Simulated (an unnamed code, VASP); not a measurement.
## ZrO2 in two plane-wave programs

Wanted: the spread between two codes on one cell, functional and k mesh. The cell is a member of a volume series, scaled by 1.02 from a relaxed one, so a pressure remains.

Program: the unnamed code. Level of theory: plane waves, with VASP 6.6.1 beside it; zone-centre phonons at LDA. Results are calculated unless marked as measured.

## (1) The starting structure

It takes space group Fm-3m (No. 225, cubic). Conventional cell: a = 5.064 Å, b = 5.064 Å, c = 5.064 Å, α = 90.00°, β = 90.00°, γ = 90.00°. Nearest to Zr lie 8 O at 2.19 Å. O has 4 Zr at 2.19 Å nearest. Farther neighbours and most contacts between anions are not listed.

As a file:

```
Zr O
1.0
     0.00000    2.53212    2.53212
     2.53212    0.00000    2.53212
     2.53212    2.53212    0.00000
Zr O
1 2
Direct
  0.00000 0.00000 0.00000
  0.25000 0.25000 0.25000
  0.75000 0.75000 0.75000
```

## (2) VASP: zone-centre phonons, LDA

Second derivatives magnify differences that forces hide, and they need a tight electronic threshold.

Lines of VASP's logs that name or quote its potential files are left out.

Input file INCAR:

```
SYSTEM = ZrO2
PREC = Accurate
ENCUT = 560
EDIFF = 1E-08
NELM = 100
ISMEAR = 0
SIGMA = 0.03
LREAL = .FALSE.
ALGO = Normal
GGA = CA
NBANDS = 18
LASPH = .TRUE.
LORBIT = 11
LWAVE = .FALSE.
LCHARG = .FALSE.
KPAR = 4
IBRION = 8
LEPSILON = .TRUE.
LPEAD = .TRUE.
ISIF = 2
```

Input file POSCAR:

```
ZrO2
1.0
    0.0000000000      2.5321235701      2.5321235701
    2.5321235701      0.0000000000      2.5321235701
    2.5321235701      2.5321235701      0.0000000000
Zr O
1 2
Direct
    0.0000000000      0.0000000000      0.0000000000
    0.2500000000      0.2500000000      0.2500000000
    0.7500000000      0.7500000000      0.7500000000
```

Input file KPOINTS:

```
Automatic mesh
0
Gamma
14 14 14
0 0 0
```

Potentials, in the order of the species: Zr_sv and O (LDA family, release 64).

Started as:

```
mpirun -np 4 vasp_std
```

Numbers of over 12 decimals in the logs are rounded to 6 here.

Log:

```text
[banner, memory and clock lines left out]
running    4 mpi-ranks, on    1 nodes
 distrk:  each k-point on    1 cores,    4 groups
 distr:  one band on    1 cores,    1 groups

 POSCAR found type information on POSCAR ZrO
 POSCAR found :  2 types and       3 ions
 LDA part: xc-table for (Slater(with rela. corr.)+CA(PZ))
 , standard interpolation
 POSCAR, INCAR and KPOINTS ok, starting setup
 FFT: planning ... GRIDC
 FFT: planning ... GRID_SOFT
 FFT: planning ... GRID
 WAVECAR not read
 entering main loop
       N       E                     dE             d eps       ncg     rms          rms(c)
DAV:   1     0.194657827839E+03    0.19466E+03   -0.15087E+04  3744   0.145E+03
DAV:   2    -0.279221036422E+02   -0.22258E+03   -0.21575E+03  4582   0.371E+02
DAV:   3    -0.372322285342E+02   -0.93101E+01   -0.92700E+01  5040   0.742E+01
DAV:   4    -0.375228560583E+02   -0.29063E+00   -0.29041E+00  5122   0.102E+01
DAV:   5    -0.375279444529E+02   -0.50884E-02   -0.50881E-02  4788   0.131E+00    0.253E+01
DAV:   6    -0.315353463472E+02    0.59926E+01   -0.25022E+01  3874   0.410E+01    0.925E+00
DAV:   7    -0.314289462018E+02    0.10640E+00   -0.13786E+00  5072   0.857E+00    0.722E+00
DAV:   8    -0.313632911311E+02    0.65655E-01   -0.23938E-01  3846   0.453E+00    0.920E-01
DAV:   9    -0.313599114164E+02    0.33797E-02   -0.26405E-02  4458   0.122E+00    0.474E-01
DAV:  10    -0.313599313619E+02   -0.19945E-04   -0.40628E-03  3952   0.643E-01    0.225E-01
DAV:  11    -0.313598805180E+02    0.50844E-04   -0.10285E-03  3768   0.310E-01    0.107E-01
DAV:  12    -0.313598332543E+02    0.47264E-04   -0.16819E-04  3914   0.115E-01    0.529E-03
DAV:  13    -0.313598333474E+02   -0.93096E-07   -0.31885E-06  4442   0.171E-02    0.416E-03
DAV:  14    -0.313598332416E+02    0.10582E-06   -0.52153E-07  4824   0.528E-03    0.386E-03
DAV:  15    -0.313598332238E+02    0.17769E-07   -0.55375E-08  4230   0.223E-03    0.553E-04
DAV:  16    -0.313598332233E+02    0.53615E-09   -0.39799E-09  1926   0.503E-04
   1 F= -.31359833E+02 E0= -.31359833E+02  d E =-.889210E-24
 Linear response reoptimize wavefunctions to high precision
DAV:   1    -0.313598332234E+02   -0.75488E-10   -0.30354E-09  3560   0.382E-04
DAV:   2    -0.313598332234E+02    0.59117E-11   -0.98334E-11  1888   0.696E-05
 Linear response to external field (no local field effect), progress :
  Direction:   1
       N       E                     dE             d eps       ncg     rms          rms(c)
RMM:   1    -0.439318316129E+00   -0.43932E+00   -0.18439E+00  4862   0.397E+00
RMM:   2    -0.459673955278E+00   -0.20356E-01   -0.40013E-02  4892   0.896E-01
RMM:   3    -0.463334942646E+00   -0.36610E-02   -0.18930E-02  5492   0.356E-01
RMM:   4    -0.463842665371E+00   -0.50772E-03   -0.32713E-03  5619   0.142E-01
RMM:   5    -0.463939168190E+00   -0.96503E-04   -0.66417E-04  5499   0.579E-02
RMM:   6    -0.463957242461E+00   -0.18074E-04   -0.18919E-04  5325   0.262E-02
RMM:   7    -0.463962016185E+00   -0.47737E-05   -0.22548E-04  5210   0.122E-02
RMM:   8    -0.463963589641E+00   -0.15735E-05   -0.22267E-04  5209   0.615E-03
RMM:   9    -0.463964076718E+00   -0.48708E-06   -0.12932E-04  5184   0.325E-03
RMM:  10    -0.463964286219E+00   -0.20950E-06   -0.82206E-05  5042   0.181E-03
RMM:  11    -0.463964363104E+00   -0.76885E-07   -0.50084E-05  4564   0.100E-03
RMM:  12    -0.463964393757E+00   -0.30654E-07   -0.31510E-05  3882   0.597E-04
RMM:  13    -0.463964406503E+00   -0.12746E-07   -0.20005E-05  3407   0.362E-04
RMM:  14    -0.463964410645E+00   -0.41419E-08   -0.12395E-05  2811   0.235E-04
RMM:  15    -0.463964412521E+00   -0.18755E-08   -0.80076E-06  2304   0.157E-04
RMM:  16    -0.463964412767E+00   -0.24673E-09   -0.49175E-06  1923   0.116E-04
RMM:  17    -0.463964412901E+00   -0.13353E-09   -0.32173E-06  1583   0.890E-05
RMM:  18    -0.463964412744E+00    0.15718E-09   -0.19477E-06  1242   0.733E-05
RMM:  19    -0.463964412689E+00    0.54879E-10   -0.12779E-06   974   0.629E-05
RMM:  20    -0.463964412559E+00    0.12985E-09   -0.76738E-07   881   0.573E-05
RMM:  21    -0.463964412501E+00    0.58122E-10   -0.51005E-07   809   0.534E-05
RMM:  22    -0.463964412440E+00    0.61337E-10   -0.29749E-07   735   0.511E-05
RMM:  23    -0.463964412409E+00    0.30514E-10   -0.19001E-07   666   0.496E-05
RMM:  24    -0.463964412382E+00    0.27230E-10   -0.10144E-07   620   0.488E-05
 change of polarisation eV/A/(eV/A) component  1 :     0.928     0.000    -0.026
 dielectric tensor                  component  1 :     6.171     0.002    -0.146
 Linear response to external field (no local field effect), progress :
  Direction:   2
       N       E                     dE             d eps       ncg     rms          rms(c)
RMM:   1    -0.389447169860E+00   -0.38945E+00   -0.15845E+00  4837   0.387E+00
RMM:   2    -0.405726655578E+00   -0.16279E-01   -0.31513E-02  4842   0.850E-01
RMM:   3    -0.408697717567E+00   -0.29711E-02   -0.15736E-02  5477   0.329E-01
[...]
RMM:   7    -0.452603162896E+00   -0.22118E-03   -0.25336E-04 20070   0.453E-02    0.537E-03
RMM:   8    -0.452558719928E+00    0.44443E-04   -0.19497E-04 20579   0.202E-02    0.399E-03
RMM:   9    -0.452582924173E+00   -0.24204E-04   -0.10512E-04 21243   0.101E-02    0.184E-03
RMM:  10    -0.452599714795E+00   -0.16791E-04   -0.72830E-05 21707   0.494E-03    0.482E-04
[...]
RMM:  13    -0.452594767877E+00   -0.20609E-06   -0.16897E-05 20155   0.660E-04    0.386E-05
RMM:  14    -0.452595130446E+00   -0.36257E-06   -0.10976E-05 19126   0.368E-04    0.175E-05
RMM:  15    -0.452595135909E+00   -0.54628E-08   -0.71259E-06 15230   0.208E-04    0.108E-05
RMM:  16    -0.452595271822E+00   -0.13591E-06   -0.45985E-06 13408   0.130E-04    0.317E-06
 change of polarisation eV/A/(eV/A) component  2 :     0.003     0.868    -0.002
 dielectric tensor                  component  2 :     0.019     5.839    -0.014
 Linear response to external field, progress :
  Direction:   3
       N       E                     dE             d eps       ncg     rms          rms(c)
RMM:   1    -0.432694685548E+00   -0.43269E+00   -0.18249E+00 11108   0.395E+00
RMM:   2    -0.449020905263E+00   -0.16326E-01   -0.34669E-02 11133   0.862E-01    0.965E-01
RMM:   3    -0.441239207835E+00    0.77817E-02   -0.18540E-02 14215   0.798E-01    0.533E-01
RMM:   4    -0.448724402084E+00   -0.74852E-02   -0.98655E-03 17028   0.754E-01    0.118E-01
RMM:   5    -0.451856333731E+00   -0.31319E-02   -0.27542E-03 18279   0.252E-01    0.278E-02
RMM:   6    -0.452374070998E+00   -0.51774E-03   -0.69765E-04 20275   0.103E-01    0.163E-02
RMM:   7    -0.452596223471E+00   -0.22215E-03   -0.27284E-04 20102   0.453E-02    0.541E-03
RMM:   8    -0.452549700682E+00    0.46523E-04   -0.19759E-04 20567   0.202E-02    0.398E-03
RMM:   9    -0.452574346139E+00   -0.24645E-04   -0.11413E-04 21245   0.101E-02    0.183E-03
RMM:  10    -0.452589000817E+00   -0.14655E-04   -0.74741E-05 21836   0.490E-03    0.716E-04
RMM:  11    -0.452594927487E+00   -0.59267E-05   -0.45346E-05 21216   0.242E-03    0.217E-04
RMM:  12    -0.452596153058E+00   -0.12256E-05   -0.29437E-05 21575   0.130E-03    0.276E-05
RMM:  13    -0.452596348004E+00   -0.19495E-06   -0.18717E-05 20159   0.663E-04    0.348E-05
RMM:  14    -0.452596630138E+00   -0.28213E-06   -0.11932E-05 18877   0.364E-04    0.715E-06
 change of polarisation eV/A/(eV/A) component  3 :    -0.001     0.004     0.868
 dielectric tensor                  component  3 :    -0.003     0.024     5.839
 Linear response DOF=           2
 Linear response progress:
  Degree of freedom:   1/  2
       N       E                     dE             d eps       ncg     rms          rms(c)
RMM:   1    -0.709648556894E+00   -0.70965E+00    0.18362E+00 10905   0.121E+01
RMM:   2    -0.667375414008E+00    0.42273E-01   -0.99121E-02 13603   0.219E+00    0.201E-01
RMM:   3    -0.669133070963E+00   -0.17577E-02   -0.30261E-02 16025   0.645E-01    0.758E-02
RMM:   4    -0.670775357007E+00   -0.16423E-02   -0.90480E-03 20607   0.274E-01    0.451E-02
RMM:   5    -0.671094040178E+00   -0.31868E-03   -0.63201E-04 20472   0.960E-02    0.136E-02
RMM:   6    -0.671074415247E+00    0.19625E-04   -0.12480E-04 21192   0.419E-02    0.272E-03
RMM:   7    -0.671057875048E+00    0.16540E-04   -0.27354E-05 21626   0.189E-02    0.167E-03
RMM:   8    -0.671057279882E+00    0.59517E-06   -0.76169E-06 21541   0.926E-03    0.138E-03
RMM:   9    -0.671057730736E+00   -0.45085E-06   -0.79116E-06 21046   0.520E-03    0.445E-04
RMM:  10    -0.671057595426E+00    0.13531E-06   -0.56553E-06 21866   0.300E-03    0.132E-04
RMM:  11    -0.671057296605E+00    0.29882E-06   -0.31286E-06 22958   0.180E-03    0.166E-04
RMM:  12    -0.671057743531E+00   -0.44693E-06   -0.26320E-06 22489   0.111E-03    0.160E-04
RMM:  13    -0.671056214504E+00    0.15290E-05   -0.18594E-06 21631   0.779E-04    0.210E-04
RMM:  14    -0.671058809987E+00   -0.25955E-05   -0.13447E-06 20168   0.662E-04    0.725E-05
[...]
RMM:  22    -0.671061750149E+00   -0.14109E-07   -0.13981E-07 22247   0.609E-05    0.463E-06
RMM:  23    -0.671061794405E+00   -0.44256E-07   -0.82149E-08 19682   0.472E-05    0.459E-06
RMM:  24    -0.671061901215E+00   -0.10681E-06   -0.80296E-08 18786   0.392E-05    0.211E-06
RMM:  25    -0.671061954454E+00   -0.53239E-07   -0.42894E-08 19698   0.306E-05    0.116E-06
RMM:  26    -0.671061981679E+00   -0.27225E-07   -0.44231E-08 17639   0.239E-05    0.101E-06
RMM:  27    -0.671061998127E+00   -0.16449E-07   -0.22006E-08 14699   0.192E-05    0.106E-06
RMM:  28    -0.671062039502E+00   -0.41374E-07   -0.23556E-08 17859   0.165E-05    0.134E-07
RMM:  29    -0.671062054831E+00   -0.15330E-07   -0.11206E-08 13435   0.129E-05    0.543E-08
 first order change of Fermi-energy  -0.42106E-02
 force on displaced ion       1 direction 1 :  -5.168   0.000   0.000
 Born effective charge ion    1 direction 1 :   5.736   0.000   0.000
 Linear response progress:
  Degree of freedom:   2/  2
       N       E                     dE             d eps       ncg     rms          rms(c)
RMM:   1    -0.371297992695E+00   -0.37130E+00    0.16489E-01 34785   0.353E+00
RMM:   2    -0.357825798117E+00    0.13472E-01   -0.11204E-02 28544   0.684E-01    0.205E-01
RMM:   3    -0.359232704712E+00   -0.14069E-02   -0.23021E-03 31091   0.254E-01    0.110E-01
RMM:   4    -0.361034603995E+00   -0.18019E-02   -0.86701E-04 30407   0.174E-01    0.223E-02
RMM:   5    -0.361138029338E+00   -0.10343E-03   -0.32672E-04 36390   0.626E-02    0.642E-03
RMM:   6    -0.361170083462E+00   -0.32054E-04   -0.42655E-05 37792   0.231E-02    0.414E-03
RMM:   7    -0.361152363700E+00    0.17720E-04   -0.87788E-06 36790   0.106E-02    0.119E-03
RMM:   8    -0.361164712494E+00   -0.12349E-04   -0.20521E-06 37753   0.492E-03    0.607E-04
RMM:   9    -0.361169680744E+00   -0.49683E-05   -0.80695E-07 39056   0.243E-03    0.206E-04
RMM:  10    -0.361169037924E+00    0.64282E-06   -0.11091E-06 39821   0.117E-03    0.634E-05
RMM:  11    -0.361168636339E+00    0.40158E-06   -0.27664E-07 40500   0.585E-04    0.401E-05
RMM:  12    -0.361168848563E+00   -0.21222E-06   -0.59870E-07 39508   0.293E-04    0.142E-05
RMM:  13    -0.361168914032E+00   -0.65469E-07    0.65248E-08 41150   0.154E-04    0.782E-06
RMM:  14    -0.361168911336E+00    0.26960E-08   -0.10914E-07 39904   0.819E-05    0.590E-06
RMM:  15    -0.361168923113E+00   -0.11777E-07   -0.51547E-11 39595   0.446E-05    0.319E-06
RMM:  16    -0.361168942006E+00   -0.18894E-07   -0.31147E-08 38157   0.262E-05    0.840E-07
RMM:  17    -0.361168939944E+00    0.20625E-08    0.34262E-09 38288   0.151E-05    0.659E-07
 first order change of Fermi-energy  -0.25930E-02
 force on displaced ion       2 direction 1 : -10.623   0.000   0.000
 Born effective charge ion    2 direction 1 :  -2.868   0.000   0.000
 Born effective charges drift removed
 Linear response finished
```

[end of part 1 of 2]

[Lines on the potential files, build, host, timing and source positions are cut from VASP's logs without a mark.]

[Logs are printed without paths, hosts, clocks, repeated set-up lines and the standing remarks that a program may print on its own settings, such as how far it seeks lower states.]

[Hosts, paths, dates, database ids (printed as entryN), source tags and the programs' standing remarks are cut or masked in the printed files.]
